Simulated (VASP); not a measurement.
# GaGeTe: how numerical settings change the zone-centre modes

How far do the zone-centre frequencies of GaGeTe depend on the numerical settings? The starting structure is a computed structure from the Materials Project.

Main program and level: VASP 6.6.1; Kohn-Sham DFT with plane waves and PAW; LDA.

### 1. Starting point

It takes space group R-3m (No. 166, trigonal). Conventional cell: a = 4.072 Å, b = 4.072 Å, c = 36.015 Å, α = 90.00°, β = 90.00°, γ = 120.00°. Nearest to Te lie 3 Ga at 2.67 Å. Nearest to Ge lie 1 Ga at 2.44 Å and 3 Ge at 2.48 Å. Nearest to Ga lie 1 Ge at 2.44 Å and 3 Te at 2.67 Å. Farther neighbours and most contacts between anions are not listed.

### 2. Reference modes

The cell comes from a relaxation at this level, not shown (158.83 Å³).

File INCAR:

```
SYSTEM = GaGeTe
PREC = Accurate
ENCUT = 450
EDIFF = 1E-08
NELM = 100
ISMEAR = 0
SIGMA = 0.03
LREAL = .FALSE.
ALGO = Normal
GGA = CA
NBANDS = 40
LORBIT = 11
LWAVE = .FALSE.
LCHARG = .FALSE.
KPAR = 8
IBRION = 6
NFREE = 2
POTIM = 0.015
NSW = 1
ISIF = 2
```

File POSCAR:

```
GaGeTe
1.0
   -4.0209755328      0.0000000000      0.0000000000
    2.0104877665     -3.4822669595      0.0000000000
    2.0104877665      1.1607556532     11.3429934944
Te Ge Ga
2 2 2
Direct
    0.7617627750      0.8808813875      0.6426441626
    0.2382372250      0.1191186125      0.3573558374
    0.3563519388      0.6781759694      0.0345279084
    0.6436480612      0.3218240306      0.9654720916
    0.4977986435      0.7488993217      0.2466979652
    0.5022013565      0.2511006783      0.7533020348
```

File KPOINTS:

```
Automatic mesh
0
Gamma
6 6 6
0 0 0
```

Potentials, in the order of the species: Te, Ge_d and Ga_d (LDA family, release 64).

Run with:

```bash
$ mpirun -np 8 vasp_std
```

The log of the run:

```text
[banner, memory and clock lines left out]
running    8 mpi-ranks, on    1 nodes
 distrk:  each k-point on    1 cores,    8 groups
 distr:  one band on    1 cores,    1 groups

 POSCAR found type information on POSCAR TeGeGa
 POSCAR found :  3 types and       6 ions
|                                                                             |
|           W    W    AA    RRRRR   N    N  II  N    N   GGGG   !!!           |
|           W    W   A  A   R    R  NN   N  II  NN   N  G    G  !!!           |
|           W    W  A    A  R    R  N N  N  II  N N  N  G       !!!           |
|           W WW W  AAAAAA  RRRRR   N  N N  II  N  N N  G  GGG   !            |
|           WW  WW  A    A  R   R   N   NN  II  N   NN  G    G                |
|           W    W  A    A  R    R  N    N  II  N    N   GGGG   !!!           |
|                                                                             |
|     For optimal performance we recommend to set                             |
|       NCORE = 2 up to number-of-cores-per-socket                            |
|     NCORE specifies how many cores store one orbital (NPAR=cpu/NCORE).      |
|     This setting can greatly improve the performance of VASP for DFT.       |
|     The default, NCORE=1 might be grossly inefficient on modern             |
|     multi-core architectures or massively parallel machines. Do your        |
|     Unfortunately you need to use the default for GW and RPA                |
|     calculations (for HF NCORE is supported but not extensively tested      |
|     yet).                                                                   |
|                                                                             |

 LDA part: xc-table for (Slater(with rela. corr.)+CA(PZ))
 , standard interpolation
 POSCAR, INCAR and KPOINTS ok, starting setup
 FFT: planning ... GRIDC
 FFT: planning ... GRID_SOFT
 FFT: planning ... GRID
 WAVECAR not read
 entering main loop
       N       E                     dE             d eps       ncg     rms          rms(c)
DAV:   1     0.595631837390E+03    0.59563E+03   -0.29236E+04  2984   0.283E+03
DAV:   2     0.863207809966E+02   -0.50931E+03   -0.49132E+03  2640   0.804E+02
DAV:   3    -0.200976001990E+02   -0.10642E+03   -0.10436E+03  2944   0.203E+02
DAV:   4    -0.266881968756E+02   -0.65906E+01   -0.65697E+01  3128   0.592E+01
DAV:   5    -0.268907639077E+02   -0.20257E+00   -0.20253E+00  3248   0.105E+01    0.885E+00
DAV:   6    -0.265054600469E+02    0.38530E+00   -0.38883E-01  3520   0.615E+00    0.508E+00
DAV:   7    -0.263751064453E+02    0.13035E+00   -0.53380E-01  3024   0.395E+00    0.618E-01
DAV:   8    -0.263789338460E+02   -0.38274E-02   -0.12785E-01  2952   0.261E+00    0.656E-01
DAV:   9    -0.263795908482E+02   -0.65700E-03   -0.71446E-03  3288   0.679E-01    0.524E-01
DAV:  10    -0.263790949224E+02    0.49593E-03   -0.13599E-03  3336   0.261E-01    0.170E-01
DAV:  11    -0.263788546992E+02    0.24022E-03   -0.14177E-03  3640   0.269E-01    0.120E-01
DAV:  12    -0.263788716179E+02   -0.16919E-04   -0.39636E-04  2872   0.111E-01    0.965E-02
DAV:  13    -0.263788588690E+02    0.12749E-04   -0.22419E-05  3560   0.355E-02    0.499E-02
DAV:  14    -0.263788572632E+02    0.16058E-05   -0.18495E-05  3440   0.370E-02    0.376E-03
DAV:  15    -0.263788576088E+02   -0.34560E-06   -0.53662E-06  3360   0.169E-02    0.225E-02
DAV:  16    -0.263788571809E+02    0.42784E-06   -0.17347E-06  3016   0.140E-02    0.607E-03
DAV:  17    -0.263788571308E+02    0.50142E-07   -0.69342E-07  3336   0.655E-03    0.429E-03
DAV:  18    -0.263788571227E+02    0.81109E-08   -0.12530E-07  2992   0.329E-03    0.342E-04
DAV:  19    -0.263788571227E+02   -0.32742E-10   -0.68864E-09  1824   0.535E-04
   1 F= -.26378857E+02 E0= -.26378751E+02  d E =-.211375E-03
[... from here on, the cycles between the ionic steps are left out ...]
   2 F= -.26378212E+02 E0= -.26378107E+02  d E =-.211461E-03
   3 F= -.26378213E+02 E0= -.26378107E+02  d E =-.211451E-03
   4 F= -.26378072E+02 E0= -.26377968E+02  d E =-.207122E-03
   5 F= -.26378150E+02 E0= -.26378043E+02  d E =-.213159E-03
   6 F= -.26377659E+02 E0= -.26377552E+02  d E =-.212662E-03
   7 F= -.26377660E+02 E0= -.26377554E+02  d E =-.212672E-03
   8 F= -.26377538E+02 E0= -.26377446E+02  d E =-.185174E-03
   9 F= -.26377609E+02 E0= -.26377571E+02  d E =-.773337E-04
  10 F= -.26378244E+02 E0= -.26378138E+02  d E =-.211308E-03
  11 F= -.26378236E+02 E0= -.26378131E+02  d E =-.211318E-03
  12 F= -.26377351E+02 E0= -.26377233E+02  d E =-.235873E-03
 Finite differences progress:
  Degree of freedom:   6/  6
  Displacement:        1/  2
  Total:              11/ 12
 bond charge predicted
       N       E                     dE             d eps       ncg     rms          rms(c)
DAV:   1    -0.263692233649E+02    0.81276E-02   -0.34534E+00  3176   0.650E+00    0.248E-01
DAV:   2    -0.263774528039E+02   -0.82294E-02   -0.85041E-02  3808   0.151E+00    0.741E-02
DAV:   3    -0.263774151353E+02    0.37669E-04   -0.14324E-03  3744   0.377E-01    0.493E-02
DAV:   4    -0.263773695554E+02    0.45580E-04   -0.14243E-04  3568   0.120E-01    0.232E-02
DAV:   5    -0.263773584865E+02    0.11069E-04   -0.57604E-05  3280   0.998E-02    0.957E-03
DAV:   6    -0.263773593097E+02   -0.82322E-06   -0.16550E-05  3024   0.533E-02    0.118E-02
DAV:   7    -0.263773592679E+02    0.41786E-07   -0.19953E-06  3680   0.108E-02    0.754E-03
DAV:   8    -0.263773590781E+02    0.18981E-06   -0.51201E-07  3120   0.136E-02    0.871E-04
DAV:   9    -0.263773590783E+02   -0.23829E-09   -0.10246E-07  2920   0.536E-03    0.929E-04
DAV:  10    -0.263773590780E+02    0.28012E-09   -0.17074E-08  2176   0.109E-03
  13 F= -.26377359E+02 E0= -.26377270E+02  d E =-.177701E-03
 Finite differences progress:
  Degree of freedom:   6/  6
  Displacement:        2/  2
  Total:              12/ 12
```

Elapsed: 7.5 min, on 8 MPI ranks of Intel Xeon Platinum 8259CL at 2.50GHz (Skylake/Cascade Lake), shared host; peak memory 7 GiB; 59 min of CPU time.

The logs omit lines about the potential files and the build; timing stands in the text.

From OUTCAR (step 2):

```text
ion  position               nearest neighbor table
   1  0.762  0.881  0.643-   6 2.64   6 2.64   6 2.64
   2  0.238  0.119  0.357-   5 2.64   5 2.64   5 2.64
   3  0.356  0.678  0.035-   5 2.41   4 2.45   4 2.45   4 2.45
   4  0.644  0.322  0.965-   6 2.41   3 2.45   3 2.45   3 2.45
   5  0.498  0.749  0.247-   3 2.41   2 2.64   2 2.64   2 2.64
   6  0.502  0.251  0.753-   4 2.41   1 2.64   1 2.64   1 2.64

  LATTYP: Found a trigonal (rhomboedric) cell.
 ALAT       =    11.5781223072
 COS(alpha) =     0.9396945449

 Subroutine GETGRP returns: Found 12 space group operations
 (whereof 12 operations were pure point group operations)

The static configuration has the point symmetry D_3d.

 Found     32 irreducible k-points:

   k-points           NKPTS =     32   k-points in BZ     NKDIM =     32   number of bands    NBANDS=     40

   dimension x,y,z NGX =    28 NGY =   28 NGZ =   80
   dimension x,y,z NGXF=    56 NGYF=   56 NGZF=  160

   ENCUT  =  450.0 eV  33.07 Ry    5.75 a.u.   6.95  6.95 20.03*2*pi/ulx,y,z

   NELECT =      66.0000    total number of electrons

 k-points in reciprocal lattice and weights: Automatic mesh
   0.00000000  0.00000000  0.00000000       0.005
   0.16666667  0.00000000 -0.00000000       0.028
   0.33333333  0.00000000 -0.00000000       0.028
   0.50000000  0.00000000  0.00000000       0.014
   0.00000000  0.16666667 -0.00000000       0.028
   0.16666667  0.16666667 -0.00000000       0.056
   0.33333333  0.16666667 -0.00000000       0.056
   0.00000000  0.33333333 -0.00000000       0.028
   0.16666667  0.33333333 -0.00000000       0.056
[...]
0.16666667  0.16666667  0.33333333       0.028
   0.00000000  0.00000000  0.50000000       0.005

 average (electrostatic) potential at core
       1 -90.5007       2 -90.4722       3 -75.0660       4 -75.0639       5 -66.8799
       6 -66.8975

 E-fermi :   5.2144

 k-point     1 :       0.0000    0.0000    0.0000
  band No.  band energies     occupation
    ...
     29       3.7181      2.00000
     30       3.8914      2.00000
     31       3.8914      2.00000
     32       4.2521      2.00000
     33       4.2521      2.00000
     34       5.4080      0.00000
     35       6.4157      0.00000
     36       6.5922      0.00000
     37       7.5635      0.00000
     38       7.5635      0.00000
    ...

 k-point     2 :       0.1667    0.0000   -0.0000
  band No.  band energies     occupation
    ...
     29       3.0602      2.00000
     30       3.3610      2.00000
     31       3.4353      2.00000
     32       3.8303      2.00000
     33       4.1110      2.00000
     34       6.4857      0.00000
     35       6.6821      0.00000
     36       7.2062      0.00000
     37       7.6408      0.00000
     38       8.1799      0.00000
    ...

 k-point     3 :       0.3333    0.0000   -0.0000
  band No.  band energies     occupation
    ...
     29       2.3250      2.00000
     30       2.7904      2.00000
     31       2.8003      2.00000
     32       3.1570      2.00000
     33       3.4692      2.00000
     34       5.5029      0.00000
     35       6.2541      0.00000
     36       6.8440      0.00000
     37       7.4377      0.00000
     38       8.2042      0.00000
    ...

  Total       -0.1155439     -0.1155439      0.1248228      0.0000000      0.0000000      0.0000000
  in kB       -1.1655651     -1.1655651      1.2591669      0.0000000      0.0000000      0.0000000
  external PRESSURE =      -0.3573211 kB  Pullay stress =       0.0000000 kB

  energy-cutoff  :      450.00
  volume of cell :      158.83
      direct lattice vectors                 reciprocal lattice vectors
    -4.020975533  0.000000000  0.000000000    -0.248695868 -0.143584626  0.058773433
     2.010487766 -3.482266959  0.000000000     0.000000000 -0.287169253  0.029386716
     2.010487766  1.160755653 11.342993494     0.000000000  0.000000000  0.088160149

 POSITION                                       TOTAL-FORCE (eV/Angst)
 -----------------------------------------------------------------------------------
      0.00000     -2.32151      7.28951        -0.000000     -0.000000     -0.002323
     -0.00000     -0.00000      4.05348        -0.000000     -0.000000     -0.091351
      0.00000     -2.32151      0.39165        -0.000000     -0.000000     -0.102455
     -0.00000     -0.00000     10.95134        -0.000000     -0.000000     -0.008444
     -0.00000     -2.32151      2.78329         0.000000      0.000000      0.202736
      0.00000     -0.00000      8.54470         0.000000      0.000000      0.001837
 -----------------------------------------------------------------------------------
    total drift:                                0.000055      0.000032      0.000298

  FREE ENERGIE OF THE ION-ELECTRON SYSTEM (eV)
  ---------------------------------------------------
  free  energy   TOTEN  =       -26.3773590780 eV

  energy  without entropy=      -26.3771813773  energy(sigma->0) =      -26.37727023

 Eigenvectors and eigenvalues of the dynamical matrix
 ----------------------------------------------------

   1 f  =    8.550276 THz    53.722965 2PiTHz  285.206492 cm-1    35.361082 meV
             X         Y         Z           dx          dy          dz
      0.000000 -2.321511  7.289509     0.000000    0.000000   -0.128499
     -0.000000 -0.000000  4.053485    -0.000000   -0.000000    0.128499
      0.000000 -2.321511  0.391650     0.000000    0.000000    0.504941
     -0.000000 -0.000000 10.951344    -0.000000   -0.000000   -0.504941
     -0.000000 -2.321511  2.798293    -0.000000   -0.000000   -0.478040
      0.000000 -0.000000  8.544700     0.000000    0.000000    0.478040

   2 f  =    8.363715 THz    52.550773 2PiTHz  278.983514 cm-1    34.589532 meV
             X         Y         Z           dx          dy          dz
      0.000000 -2.321511  7.289509    -0.007997    0.019243   -0.000000
     -0.000000 -0.000000  4.053485     0.007997   -0.019243    0.000000
      0.000000 -2.321511  0.391650    -0.271246    0.652674    0.000000
     -0.000000 -0.000000 10.951344     0.271246   -0.652674   -0.000000
     -0.000000 -2.321511  2.798293    -0.001060    0.002550   -0.000000
      0.000000 -0.000000  8.544700     0.001060   -0.002550    0.000000

   3 f  =    8.363715 THz    52.550773 2PiTHz  278.983514 cm-1    34.589532 meV
             X         Y         Z           dx          dy          dz
      0.000000 -2.321511  7.289509    -0.019243   -0.007997   -0.000000
     -0.000000 -0.000000  4.053485     0.019243    0.007997    0.000000
      0.000000 -2.321511  0.391650    -0.652674   -0.271246    0.000000
     -0.000000 -0.000000 10.951344     0.652674    0.271246   -0.000000
     -0.000000 -2.321511  2.798293    -0.002550   -0.001060   -0.000000
      0.000000 -0.000000  8.544700     0.002550    0.001060    0.000000

   4 f  =    8.146345 THz    51.184997 2PiTHz  271.732827 cm-1    33.690562 meV
             X         Y         Z           dx          dy          dz
      0.000000 -2.321511  7.289509     0.000000    0.000000    0.173472
     -0.000000 -0.000000  4.053485     0.000000    0.000000    0.173472
      0.000000 -2.321511  0.391650     0.000000    0.000000    0.348567
     -0.000000 -0.000000 10.951344     0.000000    0.000000    0.348567
     -0.000000 -2.321511  2.798293    -0.000000   -0.000000   -0.590262
      0.000000 -0.000000  8.544700    -0.000000   -0.000000   -0.590262

   5 f  =    5.930227 THz    37.260713 2PiTHz  197.811069 cm-1    24.525436 meV
             X         Y         Z           dx          dy          dz
      0.000000 -2.321511  7.289509    -0.000000   -0.000000   -0.307867
     -0.000000 -0.000000  4.053485     0.000000    0.000000    0.307867
      0.000000 -2.321511  0.391650     0.000000    0.000000   -0.477203
     -0.000000 -0.000000 10.951344    -0.000000   -0.000000    0.477203
     -0.000000 -2.321511  2.798293    -0.000000   -0.000000   -0.421301
      0.000000 -0.000000  8.544700     0.000000    0.000000    0.421301

   6 f  =    5.416414 THz    34.032332 2PiTHz  180.672118 cm-1    22.400478 meV
             X         Y         Z           dx          dy          dz
      0.000000 -2.321511  7.289509    -0.160985    0.387361   -0.000000
     -0.000000 -0.000000  4.053485    -0.160985    0.387361   -0.000000
      0.000000 -2.321511  0.391650    -0.001375    0.003308    0.000000
     -0.000000 -0.000000 10.951344    -0.001375    0.003308    0.000000
     -0.000000 -2.321511  2.798293     0.218453   -0.525643   -0.000000
      0.000000 -0.000000  8.544700     0.218453   -0.525643   -0.000000

   7 f  =    5.416414 THz    34.032332 2PiTHz  180.672118 cm-1    22.400478 meV
             X         Y         Z           dx          dy          dz
      0.000000 -2.321511  7.289509     0.387361    0.160985    0.000000
     -0.000000 -0.000000  4.053485     0.387361    0.160985    0.000000
      0.000000 -2.321511  0.391650     0.003308    0.001375   -0.000000
     -0.000000 -0.000000 10.951344     0.003308    0.001375   -0.000000
     -0.000000 -2.321511  2.798293    -0.525643   -0.218453    0.000000
      0.000000 -0.000000  8.544700    -0.525643   -0.218453    0.000000

   8 f  =    5.411210 THz    33.999634 2PiTHz  180.498531 cm-1    22.378956 meV
             X         Y         Z           dx          dy          dz
      0.000000 -2.321511  7.289509     0.161111   -0.387670   -0.000000
     -0.000000 -0.000000  4.053485    -0.161111    0.387670    0.000000
      0.000000 -2.321511  0.391650    -0.005603    0.013482   -0.000000
     -0.000000 -0.000000 10.951344     0.005603   -0.013482    0.000000
     -0.000000 -2.321511  2.798293     0.218290   -0.525254   -0.000000
      0.000000 -0.000000  8.544700    -0.218290    0.525254    0.000000

   9 f  =    5.411210 THz    33.999634 2PiTHz  180.498531 cm-1    22.378956 meV
             X         Y         Z           dx          dy          dz
      0.000000 -2.321511  7.289509     0.387670    0.161111   -0.000000
     -0.000000 -0.000000  4.053485    -0.387670   -0.161111    0.000000
      0.000000 -2.321511  0.391650    -0.013482   -0.005603   -0.000000
     -0.000000 -0.000000 10.951344     0.013482    0.005603    0.000000
     -0.000000 -2.321511  2.798293     0.525254    0.218290   -0.000000
      0.000000 -0.000000  8.544700    -0.525254   -0.218290    0.000000

  10 f  =    4.220731 THz    26.519633 2PiTHz  140.788419 cm-1    17.455531 meV
             X         Y         Z           dx          dy          dz
      0.000000 -2.321511  7.289509     0.000000    0.000000   -0.483225
     -0.000000 -0.000000  4.053485     0.000000    0.000000   -0.483225
      0.000000 -2.321511  0.391650     0.000000    0.000000    0.494039
     -0.000000 -0.000000 10.951344     0.000000    0.000000    0.494039
     -0.000000 -2.321511  2.798293    -0.000000   -0.000000    0.149729
      0.000000 -0.000000  8.544700    -0.000000   -0.000000    0.149729

  11 f  =    2.313578 THz    14.536638 2PiTHz   77.172649 cm-1     9.568185 meV
             X         Y         Z           dx          dy          dz
      0.000000 -2.321511  7.289509     0.000000    0.000000    0.623463
     -0.000000 -0.000000  4.053485    -0.000000   -0.000000   -0.623463
      0.000000 -2.321511  0.391650    -0.000000   -0.000000   -0.131573
     -0.000000 -0.000000 10.951344     0.000000    0.000000    0.131573
     -0.000000 -2.321511  2.798293    -0.000000   -0.000000   -0.306566
      0.000000 -0.000000  8.544700     0.000000    0.000000    0.306566

  12 f  =    1.603702 THz    10.076356 2PiTHz   53.493735 cm-1     6.632375 meV
             X         Y         Z           dx          dy          dz
      0.000000 -2.321511  7.289509     0.112497   -0.270682   -0.000000
     -0.000000 -0.000000  4.053485     0.112497   -0.270682   -0.000000
      0.000000 -2.321511  0.391650    -0.233144    0.560976    0.000000
     -0.000000 -0.000000 10.951344    -0.233144    0.560976    0.000000
     -0.000000 -2.321511  2.798293     0.081435   -0.195943   -0.000000
      0.000000 -0.000000  8.544700     0.081435   -0.195943   -0.000000

  13 f  =    1.603702 THz    10.076356 2PiTHz   53.493735 cm-1     6.632375 meV
             X         Y         Z           dx          dy          dz
      0.000000 -2.321511  7.289509    -0.270682   -0.112497    0.000000
     -0.000000 -0.000000  4.053485    -0.270682   -0.112497    0.000000
      0.000000 -2.321511  0.391650     0.560976    0.233144   -0.000000
     -0.000000 -0.000000 10.951344     0.560976    0.233144   -0.000000
     -0.000000 -2.321511  2.798293    -0.195943   -0.081435    0.000000
      0.000000 -0.000000  8.544700    -0.195943   -0.081435    0.000000
    [... 42 further lines ...]
     -0.000000 -0.000000 10.951344    -0.206607    0.297069    0.000000
     -0.000000 -2.321511  2.798293    -0.206620    0.297087    0.000000
      0.000000 -0.000000  8.544700    -0.206620    0.297087    0.000000

 ELASTIC MODULI CONTR FROM IONIC RELAXATION (kBar)
 Direction    XX          YY          ZZ          XY          YZ          ZX
 --------------------------------------------------------------------------------
 XX        -317.1086    -76.3011    -79.1013      0.0000    177.9275     -0.0000
 YY         -76.3011   -317.1086    -79.1013      0.0000   -177.9275      0.0000
 ZZ         -79.1013    -79.1013   -785.7837      0.0000     -0.0000     -0.0000
 XY           0.0000      0.0000      0.0000   -120.4038      0.0000    177.9274
 YZ         177.9275   -177.9275     -0.0000      0.0000   -291.0806      0.0000
 ZX          -0.0000      0.0000     -0.0000    177.9274      0.0000   -291.0803
 --------------------------------------------------------------------------------

 total charge
# of ion       s       p       d       tot
------------------------------------------
    1        1.386   2.016   0.034   3.436
    2        1.386   2.016   0.034   3.436
    3        1.136   1.281  10.020  12.437
    4        1.136   1.281  10.020  12.437
    5        0.930   0.762   9.981  11.673
    6        0.930   0.762   9.981  11.673
--------------------------------------------------
tot          6.905   8.119  40.068  55.093

[... 3 further parts left out ...]
```

The last energy, forces, stress and levels in OUTCAR belong to the last displaced cell, not to the cell of POSCAR. The run shows no gap at this level; if that holds and bands cross the Fermi level widely, this k-mesh is coarse for it.

Reference: the zone-centre modes are A1g (3) 285.2, Eg (2) 279.0, A2u (2) 271.7, A1g (2) 197.8, A2u (1) 140.8, A1g (1) 77.2, Eu 53.5, Eg (1) 40.0 cm⁻¹ (levels within 1 cm⁻¹ of another are left out).

(Continued in part 2 of 2.)

[Lines on the potential files, build, host, timing and source positions are cut from VASP's logs without a mark.]

[Logs are printed without paths, hosts, clocks, repeated set-up lines and the standing remarks that a program may print on its own settings, such as how far it seeks lower states.]

[Hosts, paths, dates, database ids (printed as entryN), source tags and the programs' standing remarks are cut or masked in the printed files.]
